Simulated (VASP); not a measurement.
Input of a VASP 6.6.1 run:

File INCAR:

```
SYSTEM = LaTe
PREC = Accurate
ENCUT = 500
EDIFF = 1E-6
ISMEAR = 0
SIGMA = 0.05
LREAL = .FALSE.
LASPH = .TRUE.
NELM = 60
ALGO = Normal
ISIF = 2
LWAVE = .FALSE.
LCHARG = .FALSE.
GGA = PE
NBANDS = 16
```

File KPOINTS:

```
regular mesh
0
G
  7 7 7
  0 0 0
```

Contents of POSCAR:

```
LaTe
4.5509
    0.000000000000      0.707112878771      0.707112878771
    0.707112878771      0.000000000000      0.707112878771
    0.707112878771      0.707112878771      0.000000000000
La Te
1 1
Direct
    0.0000000000      0.0000000000      0.0000000000
    0.5000000000      0.5000000000      0.5000000000
```

Potentials or basis: VASP PAW PBE potentials, release 64 (La, Te).

Command:

```bash
$ cat potpaw_PBE.64/La/POTCAR potpaw_PBE.64/Te/POTCAR > POTCAR
$ mpirun -np 1 vasp_std > vasp.out
```

Task: What does it give for the pressure?

Result: 1.3 GPa.

Task: What does it give for the band gap on the k mesh?

Result: None (metal or under the smearing width).

Spin-orbit coupling is left out, which matters for the levels of La, Te.

The PBE single point behind this (2 atoms in its input) needed 13 s of wall time on one MPI rank of AMD EPYC 9R45 (Zen 5). The host was shared, so the time is rough.
